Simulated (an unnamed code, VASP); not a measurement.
## Cross-check of HfS2 between VASP and the unnamed code

Aim: how closely do two programs agree when they are given the same cell, functional and k mesh? Of the first pair: The structure shown is the start of the unnamed-code relaxation below; VASP solves that cell, so the two are compared at the walk's first step.

Main program and level: unnamed code; plane waves, with VASP 6.6.1 beside it; PBEsol.

## 1. Starting point

It takes space group P-3m1 (No. 164, trigonal). Conventional cell: a = 3.575 Å, b = 3.575 Å, c = 5.916 Å, α = 90.00°, β = 90.00°, γ = 120.00°. Hf has 6 S at 2.52 Å nearest. Nearest to S lie 3 Hf at 2.52 Å. Farther neighbours and most contacts between anions are not listed.

## 2. The unnamed code: relaxation, PBEsol

The unnamed code runs on its default PAW (the set named soft_2) files.

The two programs are compared at the cell with which this relaxation starts, whose forces are those of its first step.

The input, input.yaml:

```yaml
crystal:
  lattice:
    - [3.5749956182, 0.0, 0.0]
    - [-1.7874978091, 3.0960370238, 0.0]
    - [0.0, 0.0, 5.9160901006]
  atoms:
    - { symbol: Hf, position: [0.0, 0.0, 0.0] }
    - { symbol: S, position: [0.6666666667, 0.3333333333, 0.7562906862] }
    - { symbol: S, position: [0.3333333333, 0.6666666667, 0.2437093138] }
kpoints:
  mp_grid: { grid: [9, 9, 4] }
hamiltonian:
  xc: pbesol
scf:
  occupations: { method: fixed }
output:
  forces: true
  stress: true
  eigenvalues: true
relax:
  adjacent_minimum: "off"
  f_tol: 0.001
  max_steps: 60
  cell: { stress_tol: 0.01, fix: [volume] }
```

On the command line:

```
dft run input.yaml --threads 4 --pin off --max-ram 14336MiB --backend cpu --events-out ev --progress --plain --runs-dir out
```

Numbers of over 12 decimals in the logs are rounded to 6 here.

Log:

```text
Engine: dft, aarch64-unknown-linux-gnu
Pseudopotentials: kind: paw
Pseudopotential: Hf, paw, valence charge 26, recommended cutoff 420 eV (normal), Hf.paw
Pseudopotential: S, paw, valence charge 6, recommended cutoff 420 eV (normal), S.paw
Functional definition: PBEsol
  exchange = pbesol_x
  correlation = pbesol_c
Crystal: 3 atoms, lattice volume = 65.481 Å³
Basis set: ecut = 420 eV, 1285 PW (Γ), exchange–correlation on 48×48×80 points (8 copies of the dense FFT grid, shifted against one another)
Bands: 23, of which v1, the nominal top of the filled ones, is band 19 counted from 1 (18 counted from 0)
Symmetry: 12 space group operations
Space group: P-3m1 (ITA 164), of the structure as read, at distance tolerance 4.0e-5 Å
k-points: 43 of 324
Non-local potential: Hf, projectors of the file, l = 0: 3, l = 1: 2, l = 2: 2, l = 3: 3
Non-local potential: S, projectors of the file, l = 0: 2, l = 1: 2, l = 2: 2
PAW form: soft (Blöchl's): semilocal exchange-correlation on the pseudo side does not see the compensation charge
PAW frozen core: Hf, regenerated for the run's functional, and the local potential with it (the file was generated under x = pbe(κ = 0.804, μ = 0.219515), c = pbe(β = 0.066725))
PAW frozen core: S, regenerated for the run's functional, and the local potential with it (the file was generated under x = pbe(κ = 0.804, μ = 0.219515), c = pbe(β = 0.066725))
PAW one-centre angular grid: Hf, 590 points (default); XC on 64 Gauss nodes
PAW one-centre angular grid: S, 110 points (default); XC on 64 Gauss nodes
Initial density: superposition of atomic densities (neutral atoms: chi_scale 0, normalization atom), corrected by the library's trained network
Initial wavefunctions: pseudopotential atomic-orbital guess
Functional: x = pbesol(κ = 0.804, μ = 0.123457), c = pbesol(β = 0.046)
SCF iter   1: F=—  HF=-17372.576418 eV  |F-HF|=—  |Δ(HF+E_count)|=         —  Δρ=5.41e-3  dr2=3.73e-2  ethr=1.77e-3  ⟨swp⟩=5.0  Hψ=3753  notcnv=0  defer=79
preconditioner: auto → Resta (q_TF=auto, 2.492 Å⁻¹)  ε∞=5.6  [insulator: Δε(μ)=0.841 eV  Ē_g=11.700 eV  n_scr=22 (ndim 8)  ℏωp=25.1 eV  f_vac=0.069  ε∞_Penn≈5.6]
SCF iter   2: F=—  HF=-17372.568730 eV  |F-HF|=—  |Δ(HF+E_count)|=   7.69e-3  Δρ=1.75e-3  dr2=2.29e-3  ethr=9.81e-5  ⟨swp⟩=2.0  Hψ=1565  notcnv=0  defer=83
SCF iter   3: F=—  HF=-17372.568631 eV  |F-HF|=—  |Δ(HF+E_count)|=   9.92e-5  Δρ=6.91e-4  dr2=3.19e-4  ethr=6.03e-6  ⟨swp⟩=2.0  Hψ=1716  notcnv=0  defer=83
SCF iter   4: F=—  HF=-17372.568673 eV  |F-HF|=—  |Δ(HF+E_count)|=   4.17e-5  Δρ=3.45e-4  dr2=1.15e-4  ethr=8.39e-7  ⟨swp⟩=2.0  Hψ=1691  notcnv=0  defer=47
SCF iter   5: F=—  HF=-17372.568693 eV  |F-HF|=—  |Δ(HF+E_count)|=   2.07e-5  Δρ=9.83e-5  dr2=5.80e-6  ethr=3.03e-7  ⟨swp⟩=2.0  Hψ=1613  notcnv=0  defer=4
SCF iter   6: F=—  HF=-17372.568698 eV  |F-HF|=—  |Δ(HF+E_count)|=   4.82e-6  Δρ=3.05e-5  dr2=8.90e-7  ethr=1.53e-8  ⟨swp⟩=2.0  Hψ=1806  notcnv=0
SCF iter   7: F=-17372.568699 eV  HF=-17372.568699 eV  |F-HF|=4.85e-8  |Δ(HF+E_count)|=   5.99e-7  Δρ=7.05e-6  dr2=4.25e-8  ethr=2.63e-10  ⟨swp⟩=5.1  Hψ=5172  notcnv=0
SCF 1 converged in 7 iterations: F = -17372.568699 eV  dr2 = 4.25e-8
  greatest PAW one-centre occupation: 0.998 electrons in one spin orbital (limit 2), on the Hf atom at site 0 (counted from 0), in its partial waves of l = 3
relax step   1: F+E_penalty+E_count = -17372.56869867 eV  Δ(F+E_penalty+E_count) = +0.000e0 eV  max|allowed force component| = 1.917e-1 eV/Å  Δτ_max = 0.0000 Å  P = +1.554 GPa  Ω = 65.481 Å³  fix = [volume]  reactions: volume +1.554 GPa  (7 SCF iters, dr2 threshold 1.00e-7 eV, accepted)
[...]
relax step   2: F+E_penalty+E_count = -17372.57069133 eV  Δ(F+E_penalty+E_count) = -1.993e-3 eV  max|allowed force component| = 1.571e-1 eV/Å  Δτ_max = 0.0316 Å  P = -0.463 GPa  Ω = 65.481 Å³  energy of the carried Pulay correction = +3.207e-18 eV  fix = [volume]  reactions: volume -0.463 GPa  (6 SCF iters, dr2 threshold 3.00e-7 eV, accepted)
[...]
relax step   3: F+E_penalty+E_count = -17372.57268434 eV  Δ(F+E_penalty+E_count) = -1.993e-3 eV  max|allowed force component| = 1.252e-4 eV/Å  Δτ_max = 0.0119 Å  P = +0.232 GPa  Ω = 65.481 Å³  fix = [volume]  reactions: volume +0.232 GPa  (5 SCF iters, dr2 threshold 3.00e-7 eV, accepted)
[...]
relax step   4: F+E_penalty+E_count = -17372.57269549 eV  Δ(F+E_penalty+E_count) = -1.115e-5 eV  max|allowed force component| = 1.903e-4 eV/Å  Δτ_max = 0.0004 Å  P = +0.265 GPa  Ω = 65.481 Å³  energy of the carried Pulay correction = -1.603e-18 eV  fix = [volume]  reactions: volume +0.265 GPa  (5 SCF iters, dr2 threshold 6.20e-9 eV, accepted)
[...]
relax step   5: F+E_penalty+E_count = -17372.57268887 eV  Δ(F+E_penalty+E_count) = +6.616e-6 eV  max|allowed force component| = 1.706e-4 eV/Å  Δτ_max = 0.0000 Å  P = +0.265 GPa  Ω = 65.481 Å³  fix = [volume]  reactions: volume +0.265 GPa  stress off target by 4.76e-4 GPa on what of the cell is left free  SCF on the basis re-selected at this cell (its energy is not comparable with the rows above)  (7 SCF iters)
basis re-selected at this cell: Δ(F+E_penalty+E_count) = +6.616e-6 eV, ΔP = -0.000 GPa vs the last step (what re-selecting the basis moved, of the pressure what is left beyond the Pulay correction that the steps carried, after the strain that the cell walked since its last selection, with what the two solves' SCF thresholds leave and, on support functions, any second-order correction that the steps lacked; it is no m [...]
SCF converged after 7 iterations
Free energy (F): -17372.572689 eV
Harris-Foulkes:  -17372.572689 eV  (|F-HF|=3.64e-12)
Internal energy: -17372.572689 eV  (E = F + TS)
E sigma→0 (E₀):  -17372.572689 eV
Fermi energy:    9.311755 eV
--- Per-component energies (eV) ---
  E_band       = -198.282854
  E_kinetic    = 635.232510
  E_local      = -8173.360341  (includes V_loc(G=0)·N_el)
  E_nonlocal   = -1180.753696
  E_hartree    = 3774.871226
  E_xc         = -489.856985
  E_vxc        = -440.572231  (∫ρ·V_xc dr)
  E_paw        = -7974.968737  (= ΣΔE_a)
  E_vpaw       = 1411.428427  (= ΣTr[D̂ρ^β])
  E_aug_tail   = 0.000002  (compensation charges beyond the density's cutoff)
  E_ewald      = -3965.111657
  E_core_change = 1.374990  (= ΣΔE_core)
  E_smearing   = -0.000000  (= −TS)
  E_closure    = 0.000000  (closes the sum)
  Σ components = -17372.572689   (vs F -17372.572689, Δ=0.00e0)
--- Forces (eV/Å), atoms counted from 1 ---
  atom   1  Hf     0.00000000    -0.00000000     0.00000000
  atom   2  S      0.00000000     0.00000000    -0.00017057
  atom   3  S      0.00000000    -0.00000000     0.00017057
  max |Σ_I F_I| component: 1.05e-30 eV/Å
--- Stress (GPa, compression-positive) ---
        0.264717      -0.000000      -0.000000
        0.000000       0.264717       0.000000
       -0.000000       0.000000       0.265430
  P = ⅓ Tr σ = 0.2650 GPa (2.650 kbar)
--- Band table (eV; the first three rows and the last of 43) ---
  k-point 0: bands = [... 15 lower, 6.4837, 9.2731, 9.2731, 9.2999, 11.2094, 11.2094, 11.7579, 14.6815]
  k-point 1: bands = [... 15 lower, 6.5043, 8.3604, 9.2009, 9.2009, 11.1865, 11.1865, 12.0065, 14.9014]
  k-point 2: bands = [... 15 lower, 6.5256, 7.3302, 9.1303, 9.1303, 11.1633, 11.1633, 12.1114, 15.1450]
  k-point 42: bands = [... 15 lower, 5.4737, 6.9831, 7.4010, 7.4010, 12.0689, 12.5552, 12.5552, 15.6150]
--- Relaxed structure (4 steps of the walk, 4 accepted, 1 SCFs on fresh bases) ---
  F+E_penalty+E_count = -17372.57268887 eV   max|allowed force component| = 1.706e-4 eV/Å   (the final SCF, on the basis selected at the relaxed cell)
  cell:  # Å, volume = 65.4812 Å³
    - [3.588073, 0.0, 0]
    - [-1.794036, 3.107362, 0]
    - [0, 0, 5.873045]
  atoms:
    - { symbol: Hf, position: [0, 0, 0] }
    - { symbol: S, position: [0.666667, 0.333333, 0.753040] }
    - { symbol: S, position: [0.333333, 0.666667, 0.246960] }
```

Wall time 4.7 s (4 threads of Arm Neoverse V2, shared host); peak memory 0.41 GiB.

The column dr2 measures how far the density is from self-consistency, as an energy; F and HF (Harris–Foulkes) agree once it is small.

## 3. VASP: single point, PBEsol, start cell

The same cell, functional and mesh now go to VASP, with its own data sets.

Lines of VASP's logs that name or quote its potential files are left out.

The input, INCAR:

```
SYSTEM = HfS2
PREC = Accurate
ENCUT = 400
EDIFF = 1E-06
NELM = 120
ISMEAR = 0
SIGMA = 0.01
LREAL = .FALSE.
ALGO = Normal
GGA = PS
NBANDS = 17
LASPH = .TRUE.
LORBIT = 11
LWAVE = .FALSE.
LCHARG = .FALSE.
ISIF = 2
GGA_COMPAT = .FALSE.
EFERMI = MIDGAP
KPAR = 2
```

The input, POSCAR:

```
HfS2
1.0
    3.5749960000      0.0000000000      0.0000000000
   -1.7874980000      3.0960370000      0.0000000000
    0.0000000000      0.0000000000      5.9160900000
Hf S
1 2
Direct
    0.0000000000      0.0000000000      0.0000000000
    0.6666666128      0.3333332257      0.7562907258
    0.3333333872      0.6666667743      0.2437092742
```

The input, KPOINTS:

```
Automatic mesh
0
Gamma
9 9 4
0 0 0
```

The projector-augmented-wave data sets are Hf_pv and S (PBE family, release 64).

On the command line:

```
mpirun -np 2 vasp_std
```

Log:

```text
[banner, memory and clock lines left out]
running    2 mpi-ranks, on    1 nodes
 distrk:  each k-point on    1 cores,    2 groups
 distr:  one band on    1 cores,    1 groups

 POSCAR found type information on POSCAR HfS
 POSCAR found :  2 types and       3 ions
|                                                                             |
|               ----> ADVICE to this user running VASP <----                  |
|                                                                             |
|     You enforced a specific xc type in the INCAR file but a different       |
|     [... a line on the potential file left out ...]
|     I HOPE YOU KNOW WHAT YOU ARE DOING!                                     |
|                                                                             |

 LDA part: xc-table for (Slater+PW92), standard interpolation
 POSCAR, INCAR and KPOINTS ok, starting setup
 FFT: planning ... GRIDC
 FFT: planning ... GRID_SOFT
 FFT: planning ... GRID
 WAVECAR not read
 entering main loop
       N       E                     dE             d eps       ncg     rms          rms(c)
DAV:   1     0.775274147635E+02    0.77527E+02   -0.95439E+03  1470   0.933E+02
DAV:   2    -0.213156892330E+02   -0.98843E+02   -0.96340E+02  1939   0.216E+02
DAV:   3    -0.256001622033E+02   -0.42845E+01   -0.42731E+01  1890   0.414E+01
DAV:   4    -0.256519525008E+02   -0.51790E-01   -0.51762E-01  2057   0.528E+00
DAV:   5    -0.256529802623E+02   -0.10278E-02   -0.10275E-02  2056   0.679E-01    0.536E+01
DAV:   6    -0.241815438998E+02    0.14714E+01   -0.39710E+00  1711   0.976E+00    0.385E+01
DAV:   7    -0.241280287049E+02    0.53515E-01   -0.16613E+00  1952   0.744E+00    0.330E+00
DAV:   8    -0.240642551760E+02    0.63774E-01   -0.28125E-01  1729   0.309E+00    0.197E+00
DAV:   9    -0.240614170103E+02    0.28382E-02   -0.30067E-02  1919   0.102E+00    0.691E-01
DAV:  10    -0.240615128215E+02   -0.95811E-04   -0.26691E-03  1822   0.282E-01    0.322E-01
DAV:  11    -0.240615612869E+02   -0.48465E-04   -0.22894E-04  1930   0.948E-02    0.270E-01
DAV:  12    -0.240615398140E+02    0.21473E-04   -0.76179E-05  1717   0.479E-02    0.264E-02
DAV:  13    -0.240615416016E+02   -0.17876E-05   -0.59312E-06  1994   0.151E-02    0.630E-03
DAV:  14    -0.240615417354E+02   -0.13379E-06   -0.27820E-07  1078   0.335E-03
   1 F= -.24061542E+02 E0= -.24061542E+02  d E =0.000000E+00
```

Parts of OUTCAR (step 3):

```text
ion  position               nearest neighbor table
   1  0.000  0.000  0.000-   2 2.52   3 2.52   3 2.52   2 2.52   2 2.52   3 2.52
   2  0.667  0.333  0.756-   1 2.52   1 2.52   1 2.52
   3  0.333  0.667  0.244-   1 2.52   1 2.52   1 2.52

  LATTYP: Found a hexagonal cell.
 ALAT       =     3.5749960000
 C/A-ratio  =     1.6548522012

 Subroutine GETGRP returns: Found 12 space group operations
 (whereof 12 operations were pure point group operations)

The static configuration has the point symmetry D_3d.

 Found     43 irreducible k-points:

   k-points           NKPTS =     43   k-points in BZ     NKDIM =     43   number of bands    NBANDS=     17

   dimension x,y,z NGX =    24 NGY =   24 NGZ =   40
   dimension x,y,z NGXF=    48 NGYF=   48 NGZF=   80

   ENCUT  =  400.0 eV  29.40 Ry    5.42 a.u.   5.83  5.83  9.65*2*pi/ulx,y,z

   NELECT =      22.0000    total number of electrons

 k-points in reciprocal lattice and weights: Automatic mesh
   0.00000000  0.00000000  0.00000000       0.003
   0.11111111  0.00000000  0.00000000       0.019
   0.22222222  0.00000000  0.00000000       0.019
   0.33333333 -0.00000000  0.00000000       0.019
   0.44444444  0.00000000  0.00000000       0.019
   0.11111111  0.11111111  0.00000000       0.019
   0.22222222  0.11111111  0.00000000       0.037
   0.33333333  0.11111111  0.00000000       0.037
   0.44444444  0.11111111  0.00000000       0.019
[...]
0.33333333  0.22222222  0.50000000       0.037
   0.33333333  0.33333333  0.50000000       0.006

 average (electrostatic) potential at core
       1 -38.6052       2 -87.1467       3 -87.1467

 E-fermi :   3.8474

 k-point     1 :       0.0000    0.0000    0.0000
  band No.  band energies     occupation
    ...
      7       0.5674      2.00000
      8       0.5674      2.00000
      9       3.3201      2.00000
     10       3.3687      2.00000
     11       3.3687      2.00000
     12       5.3298      0.00000
     13       5.3298      0.00000
     14       5.8908      0.00000
     15       8.9088      0.00000
     16       8.9088      0.00000
    ...

 k-point     2 :       0.1111    0.0000    0.0000
  band No.  band energies     occupation
    ...
      7       0.3693      2.00000
      8       0.6469      2.00000
      9       2.4488      2.00000
     10       3.0005      2.00000
     11       3.3632      2.00000
     12       5.3242      0.00000
     13       5.7700      0.00000
     14       6.1296      0.00000
     15       8.4493      0.00000
     16       8.8880      0.00000
    ...

 k-point     3 :       0.2222    0.0000    0.0000
  band No.  band energies     occupation
    ...
      7       0.0678      2.00000
      8       0.8128      2.00000
      9       0.9342      2.00000
     10       2.4529      2.00000
     11       3.0513      2.00000
     12       5.0006      0.00000
     13       6.4806      0.00000
     14       6.6700      0.00000
     15       8.7635      0.00000
     16       9.0658      0.00000
    ...

  Total        0.4741453      0.4741452      0.4134936     -0.0000000      0.0000000     -0.0000000
  in kB       11.6012713     11.6012687     10.1172601     -0.0000000      0.0000000     -0.0000000
  external PRESSURE =      11.1066000 kB  Pullay stress =       0.0000000 kB

  energy-cutoff  :      400.00
  volume of cell :       65.48
      direct lattice vectors                 reciprocal lattice vectors
     3.574996000  0.000000000  0.000000000     0.279720593  0.161496778  0.000000000
    -1.787498000  3.096037000  0.000000000     0.000000000  0.322993556  0.000000000
     0.000000000  0.000000000  5.916090000     0.000000000  0.000000000  0.169030559

 POSITION                                       TOTAL-FORCE (eV/Angst)
 -----------------------------------------------------------------------------------
      0.00000      0.00000      0.00000         0.000000     -0.000000      0.000000
      1.78750      1.03201      4.47428         0.000000      0.000000     -0.141837
      0.00000      2.06402      1.44181        -0.000000      0.000000      0.141837
 -----------------------------------------------------------------------------------
    total drift:                                0.000000      0.000000      0.000000

  FREE ENERGIE OF THE ION-ELECTRON SYSTEM (eV)
  ---------------------------------------------------
  free  energy   TOTEN  =       -24.0615417354 eV

  energy  without entropy=      -24.0615417354  energy(sigma->0) =      -24.06154174

 total charge
# of ion       s       p       d       tot
------------------------------------------
    1        0.319   6.564   1.505   8.387
    2        1.337   2.414   0.000   3.752
    3        1.337   2.414   0.000   3.752
--------------------------------------------------
tot          2.993  11.393   1.505  15.891

[... 3 further parts left out ...]
```

Harder data sets than Hf_pv exist (the GW ones), and pressures, volumes and forces can shift noticeably with them.

## 4. Comparison

Known differences besides the potentials themselves: fixed occupations in the unnamed code, narrow Gaussian smearing in VASP; the data sets hold 38 valence electrons in the unnamed code (on its default PAW (the set named soft_2) files) and 22 in VASP; the cutoff is 420 eV in the unnamed code and 400 eV in VASP; the unnamed code makes its cores anew for this functional, VASP keeps those of its PBE data sets. Total energies have different zeros and are not compared.

Forces (eV/Å; atoms numbered as in POSCAR):

```tsv
atom	unnamed code x, y, z	VASP x, y, z
Hf1	0.000, 0.000, 0.000	0.000, 0.000, 0.000
S2	0.000, 0.000, -0.192	0.000, 0.000, -0.142
S3	0.000, 0.000, 0.192	0.000, 0.000, 0.142
```

The forces differ by 24 meV/Å r.m.s., which is 35.1 % of the r.m.s. force of 0.067 eV/Å (both taken over all components).

(Part 1 of 2 ends here.)

[Lines on the potential files, build, host, timing and source positions are cut from VASP's logs without a mark.]

[Logs are printed without paths, hosts, clocks, repeated set-up lines and the standing remarks that a program may print on its own settings, such as how far it seeks lower states.]

[Hosts, paths, dates, database ids (printed as entryN), source tags and the programs' standing remarks are cut or masked in the printed files.]

[VASP runs that did not converge can be left out without a line of their own.]
